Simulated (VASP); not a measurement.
# LaSiPt (I4_1md) in VASP: single point with PBEsol

Aim: the single point of LaSiPt with PBEsol.

All numbers are computed with VASP 6.6.1; they aren't measurements. Logs are shortened: lines on timing, memory, paths and dates and some standing lists are left out, and cuts for length are marked.

## 1. The cell of the first run

It takes space group I4_1md (No. 109, tetragonal). The conventional cell has a = 4.231 Å, b = 4.231 Å, c = 14.473 Å, α = 90.00°, β = 90.00°, γ = 90.00°. La (site symmetry 2mm) has 6 Pt at 3.15 to 3.25 Å and 6 Si at 3.21 to 3.25 Å and 8 La at 4.19 to 4.23 Å within 4.3 Å. Within 3.3 Å of Pt (site symmetry 2mm) lie 3 Si at 2.43 Å and 6 La at 3.15 to 3.25 Å. Si (site symmetry 2mm) has 3 Pt at 2.43 Å and 6 La at 3.21 to 3.25 Å within 3.3 Å.

## 2. Single point, PBEsol

INCAR reads:

```
ALGO = Fast ; EDIFF = 1E-7
ENCUT = 520 ; GGA = PS
ISIF = 2 ; ISMEAR = 0
LASPH = True ; LCHARG = True
LELF = True ; LREAL = False
LVHAR = True ; LWAVE = False
NBANDS = 34 ; NELM = 100
PREC = Accurate ; SIGMA = 0.05
```

KPOINTS reads:

```
k-points
0
Gamma
  10 10 10
```

POSCAR reads:

```
LaSiPt
1.0
   -2.1156927645      2.1156927645      7.2364316169
    2.1156927645     -2.1156927645      7.2364316169
    2.1156927645      2.1156927645     -7.2364316169
La Pt Si
2 2 2
Direct
    0.0793918745      0.0793918745      0.0000000000
    0.8293918745      0.3293918745      0.5000000000
    0.6677650163      0.6677650163      0.0000000000
    0.4177650163      0.9177650163      0.5000000000
    0.4998421092      0.4998421092      0.0000000000
    0.2498421092      0.7498421092      0.5000000000
```

Potentials or basis: VASP PAW PBE potentials, release 64 (La, Pt, Si).

Run with:

```console
cat potpaw_PBE.64/La/POTCAR potpaw_PBE.64/Pt/POTCAR potpaw_PBE.64/Si/POTCAR > POTCAR
mpirun -np 1 vasp_std > vasp.out
```

OUTCAR:

```text
EDIFF = 1E-7
   ENCUT = 520
   GGA = PS
   ISIF = 2
   ISMEAR = 0
   LASPH = True
   LREAL = False
   NELM = 100
   PREC = Accurate

 ion  position               nearest neighbor table
   1  0.079  0.079  0.000-   4 3.15   4 3.15   5 3.21   5 3.21   5 3.21   5 3.21   6 3.25   6 3.25
                             3 3.25   3 3.25   3 3.25   3 3.25
   2  0.829  0.329  0.500-   3 3.15   3 3.15   6 3.21   6 3.21   6 3.21   6 3.21   5 3.25   5 3.25
                             4 3.25   4 3.25   4 3.25   4 3.25
   3  0.668  0.668  0.000-   6 2.43   6 2.43   5 2.43   2 3.15   2 3.15   1 3.25   1 3.25   1 3.25
                             1 3.25
   4  0.418  0.918  0.500-   5 2.43   5 2.43   6 2.43   1 3.15   1 3.15   2 3.25   2 3.25   2 3.25
                             2 3.25
   5  0.500  0.500  0.000-   4 2.43   4 2.43   3 2.43   1 3.21   1 3.21   1 3.21   1 3.21   2 3.25
                             2 3.25
   6  0.250  0.750  0.500-   3 2.43   3 2.43   4 2.43   2 3.21   2 3.21   2 3.21   2 3.21   1 3.25
                             1 3.25

  LATTYP: Found a body centered tetragonal cell.
 ALAT       =     4.2313855290
 C/A-ratio  =     3.4203603370

  Lattice vectors:

 A1 = (  -2.1156927645,   2.1156927645,   7.2364316169)
 A2 = (   2.1156927645,  -2.1156927645,   7.2364316169)
 A3 = (   2.1156927645,   2.1156927645,  -7.2364316169)

Analysis of symmetry for initial positions (statically):
=====================================================================
 Subroutine PRICEL returns:
 Original cell was already a primitive cell.

 Routine SETGRP: Setting up the symmetry group for a
 body centered tetragonal supercell.

 Subroutine GETGRP returns: Found  8 space group operations
 (whereof  4 operations were pure point group operations)
 out of a pool of 16 trial point group operations.

The static configuration has the point symmetry C_2v.
 The point group associated with its full space group is C_4v.

Analysis of symmetry for dynamics (positions and initial velocities):
=====================================================================
 Subroutine PRICEL returns:
 Original cell was already a primitive cell.

 Routine SETGRP: Setting up the symmetry group for a
 body centered tetragonal supercell.

 Subroutine GETGRP returns: Found  8 space group operations
 (whereof  4 operations were pure point group operations)
 out of a pool of 16 trial point group operations.

The dynamic configuration has the point symmetry C_2v.
 The point group associated with its full space group is C_4v.

 Subroutine INISYM returns: Found  8 space group operations
 (whereof  4 operations are pure point group operations),
 and found     1 'primitive' translations

----------------------------------------------------------------------------------------

                                     Primitive cell

  volume of cell :     129.5656

  direct lattice vectors                    reciprocal lattice vectors
    -2.115692764  2.115692764  7.236431617     0.000000000  0.236329210  0.069094828
     2.115692764 -2.115692764  7.236431617     0.236329210  0.000000000  0.069094828
     2.115692764  2.115692764 -7.236431617     0.236329210  0.236329210  0.000000000

  length of vectors
     7.830597314  7.830597314  7.830597314     0.246222645  0.246222645  0.334219974

  position of ions in fractional coordinates (direct lattice)
     0.079391874  0.079391874  0.000000000
     0.829391874  0.329391874  0.500000000
     0.667765016  0.667765016  0.000000000
     0.417765016  0.917765016  0.500000000
     0.499842109  0.499842109  0.000000000
     0.249842109  0.749842109  0.500000000

  ion indices of the primitive-cell ions
   primitive index   ion index
                 1           1
                 2           2
                 3           3
                 4           4
                 5           5
                 6           6

----------------------------------------------------------------------------------------

 KPOINTS: k-points

Automatic generation of k-mesh.
 Grid dimensions read from file:
 generate k-points for:   10   10   10

 Generating k-lattice:

  Cartesian coordinates                     Fractional coordinates (reciprocal lattice)
     0.000000000  0.023632921  0.006909483     0.100000000 -0.000000000  0.000000000
     0.023632921  0.000000000  0.006909483    -0.000000000  0.100000000  0.000000000
     0.023632921  0.023632921  0.000000000     0.000000000  0.000000000  0.100000000

  Length of vectors
     0.024622264  0.024622264  0.033421997

  Shift w.r.t. Gamma in fractional coordinates (k-lattice)
     0.000000000  0.000000000  0.000000000

 Subroutine IBZKPT returns following result:
 ===========================================

 Found    102 irreducible k-points:

 Following reciprocal coordinates:
            Coordinates               Weight
  0.000000  0.000000  0.000000      1.000000
  0.100000  0.000000  0.000000      8.000000
  0.200000  0.000000  0.000000      8.000000
  0.300000  0.000000 -0.000000      8.000000
  0.400000  0.000000 -0.000000      8.000000
  0.500000 -0.000000  0.000000      4.000000
[... 16 lines left out ...]
  0.300000  0.300000  0.000000      8.000000
  0.400000  0.300000  0.000000     16.000000
 [... further k-points ...]
   k-points           NKPTS =    102   k-points in BZ     NKDIM =    102   number of bands    NBANDS=     34
   number of dos      NEDOS =    301   number of ions     NIONS =      6
   total plane-waves  NPLWV = 216000
   dimension x,y,z NGX =    60 NGY =   60 NGZ =   60
   dimension x,y,z NGXF=   120 NGYF=  120 NGZF=  120
   ions per type =               2   2   2
   NGX,Y,Z   is equivalent  to a cutoff of  12.74, 12.74, 12.74 a.u.
   NGXF,Y,Z  is equivalent  to a cutoff of  25.48, 25.48, 25.48 a.u.
 SYSTEM =  unknown system
   PREC   = accura    normal or accurate (medium, high low for compatibility)
   ISTART =      0    job   : 0-new  1-cont  2-samecut
   ICHARG =      2    charge: 1-file 2-atom 10-const
   ISPIN  =      1    spin polarized calculation?
   LNONCOLLINEAR =      F non collinear calculations
   LSORBIT =      F    spin-orbit coupling
   LASPH  =      T    aspherical Exc in radial PAW
   ENCUT  =  520.0 eV  38.22 Ry    6.18 a.u.  14.56 14.56 14.56*2*pi/ulx,y,z
   NELM   =    100;   NELMIN=  2; NELMDL= -5     # of ELM steps
   EDIFF  = 0.1E-06   stopping-criterion for ELM
   LREAL  =      F    real-space projection
   EDIFFG = 0.1E-05   stopping-criterion for IOM
   NSW    =      0    number of steps for IOM
   IBRION =     -1    ionic relax: 0-MD 1-quasi-New 2-CG
   NFREE  =      0    steps in history (QN), initial steepest desc. (CG)
   ISIF   =      2    stress and relaxation
   ISYM   =      2    0-nonsym 1-usesym 2-fastsym
   POTIM  = 0.5000    time-step for ionic-motion
   TEBEG  =    0.0;   TEEND  =   0.0 temperature during run
   PSTRESS=    0.0 pullay stress
   NELECT =      50.0000    total number of electrons
   NUPDOWN=      -1.0000    fix difference up-down
   EMIN   =  10.00;   EMAX   =-10.00  energy-range for DOS
   EFERMI =   0.00;   METHOD = LEGACY
   ISMEAR =     0;   SIGMA  =   0.05  broadening in eV -4-tet -1-fermi 0-gaus
   EFERMI_NEDOS =   21; number of points for ismear=-14 and -15
   IALGO  =     68    algorithm
   IMIX   =      4    mixing-type and parameters
     AMIX     =   0.40;   BMIX     =  1.00
     AMIX_MAG =   1.60;   BMIX_MAG =  1.00
  volume/ion in A,a.u.               =      21.59       145.73
  Fermi-wavevector in a.u.,A,eV,Ry     =   1.191887  2.252339 19.328351  1.420594
  Thomas-Fermi vector in A             =   2.327938
   LORBIT       =      0    0 simple, 1 ext, 2 COOP (PROOUT), +10 PAW based schemes
   GGA     = PS    functional components
   LHFCALC =     F    Hartree Fock is set to
   AEXX    =    0.0000 exact exchange contribution
   IVDW    =     0    specifies the selected vdW correction
   LEPSILON=     F    determine dielectric tensor
   LRPA    =     F    only Hartree local field effects (RPA)
 non-spin polarized calculation
 RMM-DIIS sequential band-by-band and
 Gauss-broadening in eV      SIGMA  =   0.05
  energy-cutoff  :      520.00
  volume of cell :      129.57
 maximum number of plane-waves:      3511
 NGX is ok and might be reduce to    60
   NGX = 29   NGY = 29   NGZ = 29

 number of electron      50.0000000 magnetization

 Free energy of the ion-electron system (eV)
  ---------------------------------------------------
  ext. energy  EPLUGINS =         0.00000000
  ---------------------------------------------------
  free energy    TOTEN  =       -43.04205590 eV

  energy without entropy =      -43.03629123  energy(sigma->0) =      -43.03917356

 E-fermi :   8.9779     XC(G=0): -11.0374

 val. band max:        8.9661413287   @ k =  -0.2000   0.3000   0.1000
 cond. band min:       8.9805719513   @ k =  -0.3000  -0.3000   0.1000
 fundamental gap:      0.0144306225
 Fermi energy:         8.9779376785

 k-point     1 :       0.0000    0.0000    0.0000
  band No.  band energies     occupation
      1     -23.3021      2.00000
      2     -23.2606      2.00000
      3      -7.4633      2.00000
      4      -6.9871      2.00000
      5      -6.9871      2.00000
      6      -6.9382      2.00000
[... 26 lines left out ...]
     33      11.5042      0.00000
     34      11.5535      0.00000

 k-point     2 :       0.1000    0.0000    0.0000
  band No.  band energies     occupation
      1     -23.2994      2.00000
      2     -23.2597      2.00000
      3      -7.4458      2.00000
      4      -7.0296      2.00000
      5      -6.9855      2.00000
      6      -6.9835      2.00000
[... 26 lines left out ...]
     33      11.5146      0.00000
     34      11.5724      0.00000
[... 775 lines left out ...]
     33      11.4930      0.00000
     34      11.5487      0.00000

 k-point    24 :       0.4000    0.3000    0.0000
  band No.  band energies     occupation
      1     -23.2578      2.00000
      2     -23.2493      2.00000
      3      -7.3360      2.00000
      4      -7.2826      2.00000
      5      -7.1918      2.00000
      6      -7.1625      2.00000
[... 26 lines left out ...]
     33      11.5473      0.00000
     34      11.6067      0.00000

 [... further k-points ...]

------------------------ aborting loop because EDIFF is reached ----------------------------------------

  FORCE on cell =-STRESS in cart. coord.  units (eV):
  Direction    XX          YY          ZZ          XY          YZ          ZX
  --------------------------------------------------------------------------------------
  -------------------------------------------------------------------------------------
  Total       -0.0801005     -0.0801005     -0.0584080      0.0000000      0.0000000      0.0000000
  in kB       -0.9905036     -0.9905036     -0.7222599      0.0000000      0.0000000      0.0000000
  external PRESSURE =      -0.9010891 kB  Pullay stress =       0.0000000 kB

 VOLUME and BASIS-vectors are now :
 -----------------------------------------------------------------------------
  energy-cutoff  :      520.00
  volume of cell :      129.57
      direct lattice vectors                 reciprocal lattice vectors
    -2.115692764  2.115692764  7.236431617     0.000000000  0.236329210  0.069094828
     2.115692764 -2.115692764  7.236431617     0.236329210  0.000000000  0.069094828
     2.115692764  2.115692764 -7.236431617     0.236329210  0.236329210  0.000000000

 POSITION                                       TOTAL-FORCE (eV/Angst)
 -----------------------------------------------------------------------------------
      0.00000      0.00000      1.14903         0.000000     -0.000000     -0.000440
      0.00000      2.11569      4.76724        -0.000000      0.000000     -0.000440
      0.00000      0.00000      9.66447         0.000000      0.000000      0.002678
      2.11569      0.00000      6.04626         0.000000      0.000000      0.002678
      0.00000      0.00000      7.23415        -0.000000      0.000000     -0.002239
      2.11569      0.00000      3.61593         0.000000     -0.000000     -0.002239
 -----------------------------------------------------------------------------------
    total drift:                                0.000001      0.000001     -0.002898

  FREE ENERGIE OF THE ION-ELECTRON SYSTEM (eV)
  ---------------------------------------------------
  free  energy   TOTEN  =       -43.0420558996 eV

  energy  without entropy=      -43.0362912300  energy(sigma->0) =      -43.03917356
```

It took 1.6 h on 1 thread of AMD EPYC 7R13 (Zen 3), shared host; peak memory 0.83 GiB.

Results:

- Free energy: -43.0421 eV
- Pressure: -0.1 GPa
- Band gap on the k mesh: zero (bands 25 and 26 overlap by 1.00 eV)

Forces in eV/Å, atoms in the order of the input:
```
La   0.000  0.000  0.000
La   0.000  0.000  0.000
Pt   0.000  0.000  0.003
Pt   0.000  0.000  0.003
Si   0.000  0.000 -0.002
Si   0.000  0.000 -0.002
```

Caveat: the PAW data sets were made with another functional, which shifts forces and pressure a little; spin-orbit coupling is left out, which moves the levels of the heavy elements.
